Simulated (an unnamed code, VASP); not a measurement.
# Ti (Titanium): VASP beside the unnamed code

One calculation is typed for both programs; each brings its own data sets. How far apart do they land? The cell is taken from a series of runs on this material, whose earlier steps may have relaxed, scaled, displaced or heated it; both programs get it as it stands.

Program: the unnamed code. Level of theory: plane waves, with VASP 6.6.1 beside it; LDA. Results are calculated unless marked as measured.

**1. The starting structure**

Symmetry: P6_3/mmc, No. 194, hexagonal system. Conventional cell: a = 2.902 Å, b = 2.902 Å, c = 4.353 Å, α = 90.00°, β = 90.00°, γ = 120.00°. Ti has 12 Ti at 2.75 to 2.90 Å nearest.

As a file:

```xyz
2
Lattice="2.9022 0.0000 0.0000 -1.4511 2.5134 0.0000 0.0000 0.0000 4.3526" Properties=species:S:1:pos:R:3 pbc="T T T"
Ti    0.0000    1.6756    1.0882
Ti    1.4511    0.8378    3.2645
```

**2. VASP: zone-centre phonons, LDA**

Second derivatives magnify differences that forces hide, and they need a tight electronic threshold.

Lines of VASP's logs that name or quote its potential files are left out.

The input, INCAR:

```
SYSTEM = Ti
PREC = Accurate
ENCUT = 500
EDIFF = 1E-08
NELM = 120
ISMEAR = 1
SIGMA = 0.2
LREAL = .FALSE.
ALGO = Normal
GGA = PW92
NBANDS = 18
LASPH = .TRUE.
LORBIT = 11
LWAVE = .FALSE.
LCHARG = .FALSE.
ISIF = 2
IBRION = 8
GGA_COMPAT = .FALSE.
KPAR = 2
```

The input, POSCAR:

```
Ti
1.0
    2.9022380005      0.0000000000      0.0000000000
   -1.4511190002      2.5134118362      0.0000000000
    0.0000000000      0.0000000000      4.3526342164
Ti
2
Direct
    0.3333338020      0.6666671354      0.2500000000
    0.6666671354      0.3333338020      0.7500000000
```

The input, KPOINTS:

```
Automatic mesh
0
Gamma
18 18 12
0 0 0
```

PAW data sets: Ti_sv (LDA family, release 64).

On the command line:

```sh
> mpirun -np 2 vasp_std
```

Numbers of over 12 decimals in the logs are rounded to 6 here.

The program printed:

```text
[banner, memory and clock lines left out]
running    2 mpi-ranks, on    1 nodes
 distrk:  each k-point on    1 cores,    2 groups
 distr:  one band on    1 cores,    1 groups

 POSCAR found type information on POSCAR Ti
 POSCAR found :  1 types and       2 ions
|                                                                             |
|               ----> ADVICE to this user running VASP <----                  |
|                                                                             |
|     You enforced a specific xc type in the INCAR file but a different       |
|     [... a line on the potential file left out ...]
|     I HOPE YOU KNOW WHAT YOU ARE DOING!                                     |
|                                                                             |

 LDA part: xc-table for (Slater(with rela. corr.)+PW92), standard interpolation
 POSCAR, INCAR and KPOINTS ok, starting setup
 FFT: planning ... GRIDC
 FFT: planning ... GRID_SOFT
 FFT: planning ... GRID
 WAVECAR not read
 entering main loop
       N       E                     dE             d eps       ncg     rms          rms(c)
DAV:   1     0.253291404370E+03    0.25329E+03   -0.12992E+04  9332   0.164E+03
DAV:   2     0.104449946808E+02   -0.24285E+03   -0.23964E+03  9500   0.452E+02
DAV:   3    -0.177745065346E+02   -0.28220E+02   -0.27857E+02 17484   0.126E+02
DAV:   4    -0.188567009538E+02   -0.10822E+01   -0.10812E+01 10560   0.260E+01
DAV:   5    -0.189073219736E+02   -0.50621E-01   -0.50610E-01 14308   0.405E+00    0.127E+01
DAV:   6    -0.170493788903E+02    0.18579E+01   -0.67269E+00 11040   0.271E+01    0.343E+00
DAV:   7    -0.170300703748E+02    0.19309E-01   -0.74723E-01 14150   0.640E+00    0.207E+00
DAV:   8    -0.170598761008E+02   -0.29806E-01   -0.24231E-01 10690   0.613E+00    0.792E-01
DAV:   9    -0.170502322417E+02    0.96439E-02   -0.51351E-02 10536   0.261E+00    0.833E-02
DAV:  10    -0.170507302604E+02   -0.49802E-03   -0.33363E-03 13596   0.378E-01    0.955E-02
DAV:  11    -0.170507490376E+02   -0.18777E-04   -0.22184E-04 12048   0.125E-01    0.397E-02
DAV:  12    -0.170507366437E+02    0.12394E-04   -0.45252E-05 11438   0.658E-02    0.409E-03
DAV:  13    -0.170507364551E+02    0.18856E-06   -0.18393E-06 11704   0.118E-02    0.227E-03
DAV:  14    -0.170507366661E+02   -0.21096E-06   -0.23373E-07 10528   0.432E-03    0.469E-04
DAV:  15    -0.170507366891E+02   -0.22992E-07   -0.61984E-08 12088   0.116E-03    0.889E-05
DAV:  16    -0.170507366812E+02    0.78367E-08   -0.15199E-09  5340   0.360E-04
   1 F= -.17050737E+02 E0= -.17052089E+02  d E =0.405691E-02
 Linear response reoptimize wavefunctions to high precision
DAV:   1    -0.170507366821E+02   -0.84719E-09   -0.38246E-10  5564   0.223E-04
DAV:   2    -0.170507366821E+02   -0.28649E-10   -0.88265E-11  5226   0.813E-05
 Linear response DOF=           2
 Linear response progress:
  Degree of freedom:   1/  2
       N       E                     dE             d eps       ncg     rms          rms(c)
 HAMIL_LR internal error: the vector H(1)-e(1) S(1) |phi(0)> is not orthogonal t
 o |phi(0)>         260           1  1.176363879061508E-004
 HAMIL_LR internal error: the vector H(1)-e(1) S(1) |phi(0)> is not orthogonal t
 o |phi(0)>         260           2  1.254119950572230E-004
 HAMIL_LR internal error: the vector H(1)-e(1) S(1) |phi(0)> is not orthogonal t
 o |phi(0)>         260           9 -6.721242902218693E-004
 HAMIL_LR internal error: the vector H(1)-e(1) S(1) |phi(0)> is not orthogonal t
 o |phi(0)>         260          10 -3.385888465766290E-004
 HAMIL_LR internal error: the vector H(1)-e(1) S(1) |phi(0)> is not orthogonal t
 o |phi(0)>         260          11 -1.069490567524242E-004
 HAMIL_LR internal error: the vector H(1)-e(1) S(1) |phi(0)> is not orthogonal t
 o |phi(0)>         260          12 -1.247164036213139E-004
 HAMIL_LR internal error: the vector H(1)-e(1) S(1) |phi(0)> is not orthogonal t
 o |phi(0)>         260          14 -1.538055046573228E-004
 HAMIL_LR internal error: the vector H(1)-e(1) S(1) |phi(0)> is not orthogonal t
 o |phi(0)>         260          15 -1.414638190965628E-004
 HAMIL_LR internal error: the vector H(1)-e(1) S(1) |phi(0)> is not orthogonal t
 o |phi(0)>         260          17 -1.378748378037982E-004
 HAMIL_LR internal error: the vector H(1)-e(1) S(1) |phi(0)> is not orthogonal t
 o |phi(0)>         262           1  1.180384143684571E-004
 HAMIL_LR internal error: the vector H(1)-e(1) S(1) |phi(0)> is not orthogonal t
 o |phi(0)>         262           2  1.254927702672715E-004
 HAMIL_LR internal error: the vector H(1)-e(1) S(1) |phi(0)> is not orthogonal t
 o |phi(0)>         262           9 -6.699223410883274E-004
 HAMIL_LR internal error: the vector H(1)-e(1) S(1) |phi(0)> is not orthogonal t
 o |phi(0)>         262          10 -3.260909202762174E-004
[...]
HAMIL_LR internal error: the vector H(1)-e(1) S(1) |phi(0)> is not orthogonal t
 o |phi(0)>        1136          11 -1.229937549304672E-004
 HAMIL_LR internal error: the vector H(1)-e(1) S(1) |phi(0)> is not orthogonal t
 o |phi(0)>        1139           9  1.644583174356118E-004
 HAMIL_LR internal error: the vector H(1)-e(1) S(1) |phi(0)> is not orthogonal t
 o |phi(0)>        1136          14 -1.452185357103675E-004
 HAMIL_LR internal error: the vector H(1)-e(1) S(1) |phi(0)> is not orthogonal t
[...]
o |phi(0)>        1143          17 -1.014022983844348E-004
 HAMIL_LR internal error: the vector H(1)-e(1) S(1) |phi(0)> is not orthogonal t
 o |phi(0)>        1143          18 -5.385299196502824E-004
 HAMIL_LR internal error: the vector H(1)-e(1) S(1) |phi(0)> is not orthogonal t
 o |phi(0)>        1142           1  2.485175429123290E-004
 HAMIL_LR internal error: the vector H(1)-e(1) S(1) |phi(0)> is not orthogonal t
 o |phi(0)>        1145           2  3.727612983385089E-004
 HAMIL_LR internal error: the vector H(1)-e(1) S(1) |phi(0)> is not orthogonal t
 o |phi(0)>        1142          10 -2.379568078354488E-004
 HAMIL_LR internal error: the vector H(1)-e(1) S(1) |phi(0)> is not orthogonal t
 o |phi(0)>        1142          11 -1.333601666609896E-004
 HAMIL_LR internal error: the vector H(1)-e(1) S(1) |phi(0)> is not orthogonal t
 o |phi(0)>        1145           9 -1.812092272206051E-004
 HAMIL_LR internal error: the vector H(1)-e(1) S(1) |phi(0)> is not orthogonal t
 o |phi(0)>        1145          10 -1.030186383120454E-004
 HAMIL_LR internal error: the vector H(1)-e(1) S(1) |phi(0)> is not orthogonal t
 o |phi(0)>        1145          11 -1.513537817409150E-004
 HAMIL_LR internal error: the vector H(1)-e(1) S(1) |phi(0)> is not orthogonal t
 o |phi(0)>        1142          13 -1.818183301804596E-004
 HAMIL_LR internal error: the vector H(1)-e(1) S(1) |phi(0)> is not orthogonal t
 o |phi(0)>        1142          16 -2.485806501543730E-004
 HAMIL_LR internal error: the vector H(1)-e(1) S(1) |phi(0)> is not orthogonal t
 o |phi(0)>        1142          17 -1.309235933785735E-004
 HAMIL_LR internal error: the vector H(1)-e(1) S(1) |phi(0)> is not orthogonal t
 o |phi(0)>        1145          14 -1.997962951556520E-004
 HAMIL_LR internal error: the vector H(1)-e(1) S(1) |phi(0)> is not orthogonal t
 o |phi(0)>        1145          15 -1.511997392169562E-004
 HAMIL_LR internal error: the vector H(1)-e(1) S(1) |phi(0)> is not orthogonal t
 o |phi(0)>        1145          18 -4.962736617819402E-004
 HAMIL_LR internal error: the vector H(1)-e(1) S(1) |phi(0)> is not orthogonal t
 o |phi(0)>        1144           1  2.487406808855067E-004
 HAMIL_LR internal error: the vector H(1)-e(1) S(1) |phi(0)> is not orthogonal t
 o |phi(0)>        1144          10 -2.438927297989044E-004
 HAMIL_LR internal error: the vector H(1)-e(1) S(1) |phi(0)> is not orthogonal t
 o |phi(0)>        1144          13 -2.159560258005455E-004
 HAMIL_LR internal error: the vector H(1)-e(1) S(1) |phi(0)> is not orthogonal t
 o |phi(0)>        1144          16 -2.148987371881905E-004
 HAMIL_LR internal error: the vector H(1)-e(1) S(1) |phi(0)> is not orthogonal t
 o |phi(0)>        1144          17 -1.779124167880508E-004
 HAMIL_LR internal error: the vector H(1)-e(1) S(1) |phi(0)> is not orthogonal t
 o |phi(0)>        1146           2  2.485312302918288E-004
 HAMIL_LR internal error: the vector H(1)-e(1) S(1) |phi(0)> is not orthogonal t
 o |phi(0)>        1146           9 -1.283894467554586E-004
 HAMIL_LR internal error: the vector H(1)-e(1) S(1) |phi(0)> is not orthogonal t
 o |phi(0)>        1146          11 -1.231010051622183E-004
 HAMIL_LR internal error: the vector H(1)-e(1) S(1) |phi(0)> is not orthogonal t
 o |phi(0)>        1146          13 -1.540472047160124E-004
 HAMIL_LR internal error: the vector H(1)-e(1) S(1) |phi(0)> is not orthogonal t
 o |phi(0)>        1146          15 -1.896150743083691E-004
 HAMIL_LR internal error: the vector H(1)-e(1) S(1) |phi(0)> is not orthogonal t
 o |phi(0)>        1146          18 -2.468569017901739E-004
 HAMIL_LR internal error: the vector H(1)-e(1) S(1) |phi(0)> is not orthogonal t
 o |phi(0)>        1148           2 -1.243555436564936E-004
 HAMIL_LR internal error: the vector H(1)-e(1) S(1) |phi(0)> is not orthogonal t
 o |phi(0)>        1148           9  1.004636034391826E-004
 HAMIL_LR internal error: the vector H(1)-e(1) S(1) |phi(0)> is not orthogonal t
 o |phi(0)>        1148          18  1.422846190894111E-004
RMM:  41    -0.530241265486E+00   -0.30365E-08   -0.12073E-07108176   0.265E-04    0.107E-06
 first order change of Fermi-energy  -0.93987E-04
 force on displaced ion       1 direction 1 :  -1.194  -0.001   0.000
 Linear response progress:
  Degree of freedom:   2/  2
       N       E                     dE             d eps       ncg     rms          rms(c)
RMM:   1    -0.623153723897E+00   -0.62315E+00    0.34984E+01 14273   0.139E+02
RMM:   2    -0.590049035841E+00    0.33105E-01   -0.33360E-01 26283   0.477E+00    0.298E-01
RMM:   3    -0.588235812246E+00    0.18132E-02   -0.24409E-02 28850   0.131E+00    0.130E-01
RMM:   4    -0.589768634361E+00   -0.15328E-02   -0.92956E-03 33410   0.566E-01    0.329E-02
RMM:   5    -0.590332249200E+00   -0.56361E-03   -0.18432E-03 31980   0.233E-01    0.243E-02
RMM:   6    -0.590847523541E+00   -0.51527E-03   -0.82439E-04 33696   0.126E-01    0.116E-02
RMM:   7    -0.591123749988E+00   -0.27623E-03   -0.87195E-05 34750   0.555E-02    0.830E-03
RMM:   8    -0.591748766142E+00   -0.62502E-03   -0.30101E-05 30230   0.359E-02    0.330E-03
RMM:   9    -0.591747084974E+00    0.16812E-05    0.93412E-06 34053   0.182E-02    0.164E-03
RMM:  10    -0.591712444968E+00    0.34640E-04   -0.33807E-06 34216   0.101E-02    0.212E-04
RMM:  11    -0.591711263842E+00    0.11811E-05    0.70630E-06 35841   0.584E-03    0.236E-04
RMM:  12    -0.591719311571E+00   -0.80477E-05    0.18856E-06 34975   0.365E-03    0.108E-04
RMM:  13    -0.591723003607E+00   -0.36920E-05    0.20611E-06 35937   0.243E-03    0.510E-05
RMM:  14    -0.591722770947E+00    0.23266E-06   -0.83747E-07 36196   0.169E-03    0.188E-05
[...]
RMM:  19    -0.591723199945E+00   -0.45745E-06    0.54847E-08 31413   0.688E-04    0.183E-05
RMM:  20    -0.591723332501E+00   -0.13256E-06    0.42822E-07 32693   0.627E-04    0.982E-06
RMM:  21    -0.591723163507E+00    0.16899E-06    0.11563E-07 32780   0.575E-04    0.172E-05
RMM:  22    -0.591723123113E+00    0.40394E-07    0.31210E-07 32787   0.536E-04    0.122E-05
RMM:  23    -0.591723279881E+00   -0.15677E-06    0.15451E-07 31796   0.509E-04    0.450E-06
RMM:  24    -0.591723325821E+00   -0.45940E-07    0.21772E-07 36715   0.472E-04    0.534E-06
RMM:  25    -0.591723345812E+00   -0.19991E-07    0.89126E-08 34197   0.446E-04    0.549E-06
RMM:  26    -0.591723324327E+00    0.21485E-07    0.14306E-07 34761   0.426E-04    0.539E-06
 first order change of Fermi-energy  -0.11122E-03
 force on displaced ion       1 direction 3 :   0.000  -0.000  -5.927
 Linear response finished
```

From OUTCAR (step 2):

```text
ion  position               nearest neighbor table
   1  0.333  0.667  0.250-   2 2.75   2 2.75   2 2.75   2 2.75   2 2.75   2 2.75
   2  0.667  0.333  0.750-   1 2.75   1 2.75   1 2.75   1 2.75   1 2.75   1 2.75

  LATTYP: Found a hexagonal cell.
 ALAT       =     2.9022380005
 C/A-ratio  =     1.4997509562

 Subroutine GETGRP returns: Found 24 space group operations
 (whereof 12 operations were pure point group operations)

The static configuration has the point symmetry D_3d.
 The point group associated with its full space group is D_6h.

 Found    259 irreducible k-points:

   k-points           NKPTS =    259   k-points in BZ     NKDIM =    259   number of bands    NBANDS=     18

   dimension x,y,z NGX =    24 NGY =   24 NGZ =   32
   dimension x,y,z NGXF=    48 NGYF=   48 NGZF=   64

   ENCUT  =  500.0 eV  36.75 Ry    6.06 a.u.   5.29  5.29  7.94*2*pi/ulx,y,z

   NELECT =      24.0000    total number of electrons

 k-points in reciprocal lattice and weights: Automatic mesh
   0.00000000  0.00000000  0.00000000       0.000
   0.05555556  0.00000000  0.00000000       0.002
   0.11111111  0.00000000  0.00000000       0.002
   0.16666667  0.00000000  0.00000000       0.002
   0.22222222  0.00000000  0.00000000       0.002
   0.27777778 -0.00000000  0.00000000       0.002
   0.33333333  0.00000000  0.00000000       0.002
   0.38888889 -0.00000000  0.00000000       0.002
   0.44444444  0.00000000  0.00000000       0.002
[...]
0.33333333  0.27777778  0.50000000       0.003
   0.33333333  0.33333333  0.50000000       0.001

 average (electrostatic) potential at core
       1 -71.4116       2 -71.4117

  Total       -0.0719616     -0.0719616      1.1547032     -0.0000000      0.0000000      0.0000000
  in kB       -3.6313031     -3.6313031     58.2682677     -0.0000000      0.0000000      0.0000000
  external PRESSURE =      17.0018872 kB  Pullay stress =       0.0000000 kB

  energy-cutoff  :      500.00
  volume of cell :       31.75
      direct lattice vectors                 reciprocal lattice vectors
     2.902238001  0.000000000  0.000000000     0.344561680  0.198932778  0.000000000
    -1.451119000  2.513411836  0.000000000     0.000000000  0.397865557  0.000000000
     0.000000000  0.000000000  4.352634216     0.000000000  0.000000000  0.229745931

 POSITION                                       TOTAL-FORCE (eV/Angst)
 -----------------------------------------------------------------------------------
      0.00000      1.67561      1.08816        -0.000000      0.000000      0.000000
      1.45112      0.83781      3.26448         0.000000     -0.000000      0.000000
 -----------------------------------------------------------------------------------
    total drift:                               -0.001315     -0.002277      0.000003

 Eigenvectors and eigenvalues of the dynamical matrix
 ----------------------------------------------------

   1 f  =    7.778888 THz    48.876196 2PiTHz  259.475779 cm-1    32.170882 meV
             X         Y         Z           dx          dy          dz
      0.000001  1.675609  1.088159     0.000000    0.000000    0.707107
      1.451120  0.837805  3.264476     0.000000   -0.000000   -0.707107

   2 f  =    3.490851 THz    21.933666 2PiTHz  116.442267 cm-1    14.436995 meV
             X         Y         Z           dx          dy          dz
      0.000001  1.675609  1.088159    -0.666369   -0.236541   -0.000000
      1.451120  0.837805  3.264476     0.666369    0.236541   -0.000000

   3 f  =    3.490851 THz    21.933666 2PiTHz  116.442267 cm-1    14.436995 meV
             X         Y         Z           dx          dy          dz
      0.000001  1.675609  1.088159    -0.236541    0.666369    0.000000
      1.451120  0.837805  3.264476     0.236541   -0.666369    0.000000

   4 f  =    0.000000 THz     0.000000 2PiTHz    0.000002 cm-1     0.000000 meV
             X         Y         Z           dx          dy          dz
      0.000001  1.675609  1.088159    -0.005906   -0.241800    0.664453
      1.451120  0.837805  3.264476    -0.005906   -0.241800    0.664453

   5 f  =    0.000000 THz     0.000000 2PiTHz    0.000001 cm-1     0.000000 meV
             X         Y         Z           dx          dy          dz
      0.000001  1.675609  1.088159    -0.073609   -0.660656   -0.241072
      1.451120  0.837805  3.264476    -0.073609   -0.660656   -0.241072

   6 f  =    0.000000 THz     0.000000 2PiTHz    0.000001 cm-1     0.000000 meV
             X         Y         Z           dx          dy          dz
      0.000001  1.675609  1.088159     0.703240   -0.071182   -0.019653
      1.451120  0.837805  3.264476     0.703240   -0.071182   -0.019653

 ELASTIC MODULI CONTR FROM IONIC RELAXATION (kBar)
 Direction    XX          YY          ZZ          XY          YZ          ZX
 --------------------------------------------------------------------------------
 XX        -355.1071    355.1071     -0.0000     -0.0000      0.0000     -0.0000
 YY         355.1071   -355.1071      0.0000     -0.0000      0.0000      0.0000
 ZZ          -0.0000      0.0000     -0.0000      0.0000      0.0000      0.0000
 XY          -0.0000     -0.0000      0.0000   -355.1071      0.0000      0.0000
 YZ           0.0000      0.0000      0.0000      0.0000      0.0000      0.0000
 ZX          -0.0000      0.0000      0.0000      0.0000      0.0000     -0.0000
 --------------------------------------------------------------------------------
```

(Continued in part 2 of 2.)

[Lines on the potential files, build, host, timing and source positions are cut from VASP's logs without a mark.]

[Logs are printed without paths, hosts, clocks, repeated set-up lines and the standing remarks that a program may print on its own settings, such as how far it seeks lower states.]

[Hosts, paths, dates, database ids (printed as entryN), source tags and the programs' standing remarks are cut or masked in the printed files.]

[VASP runs that did not converge can be left out without a line of their own.]
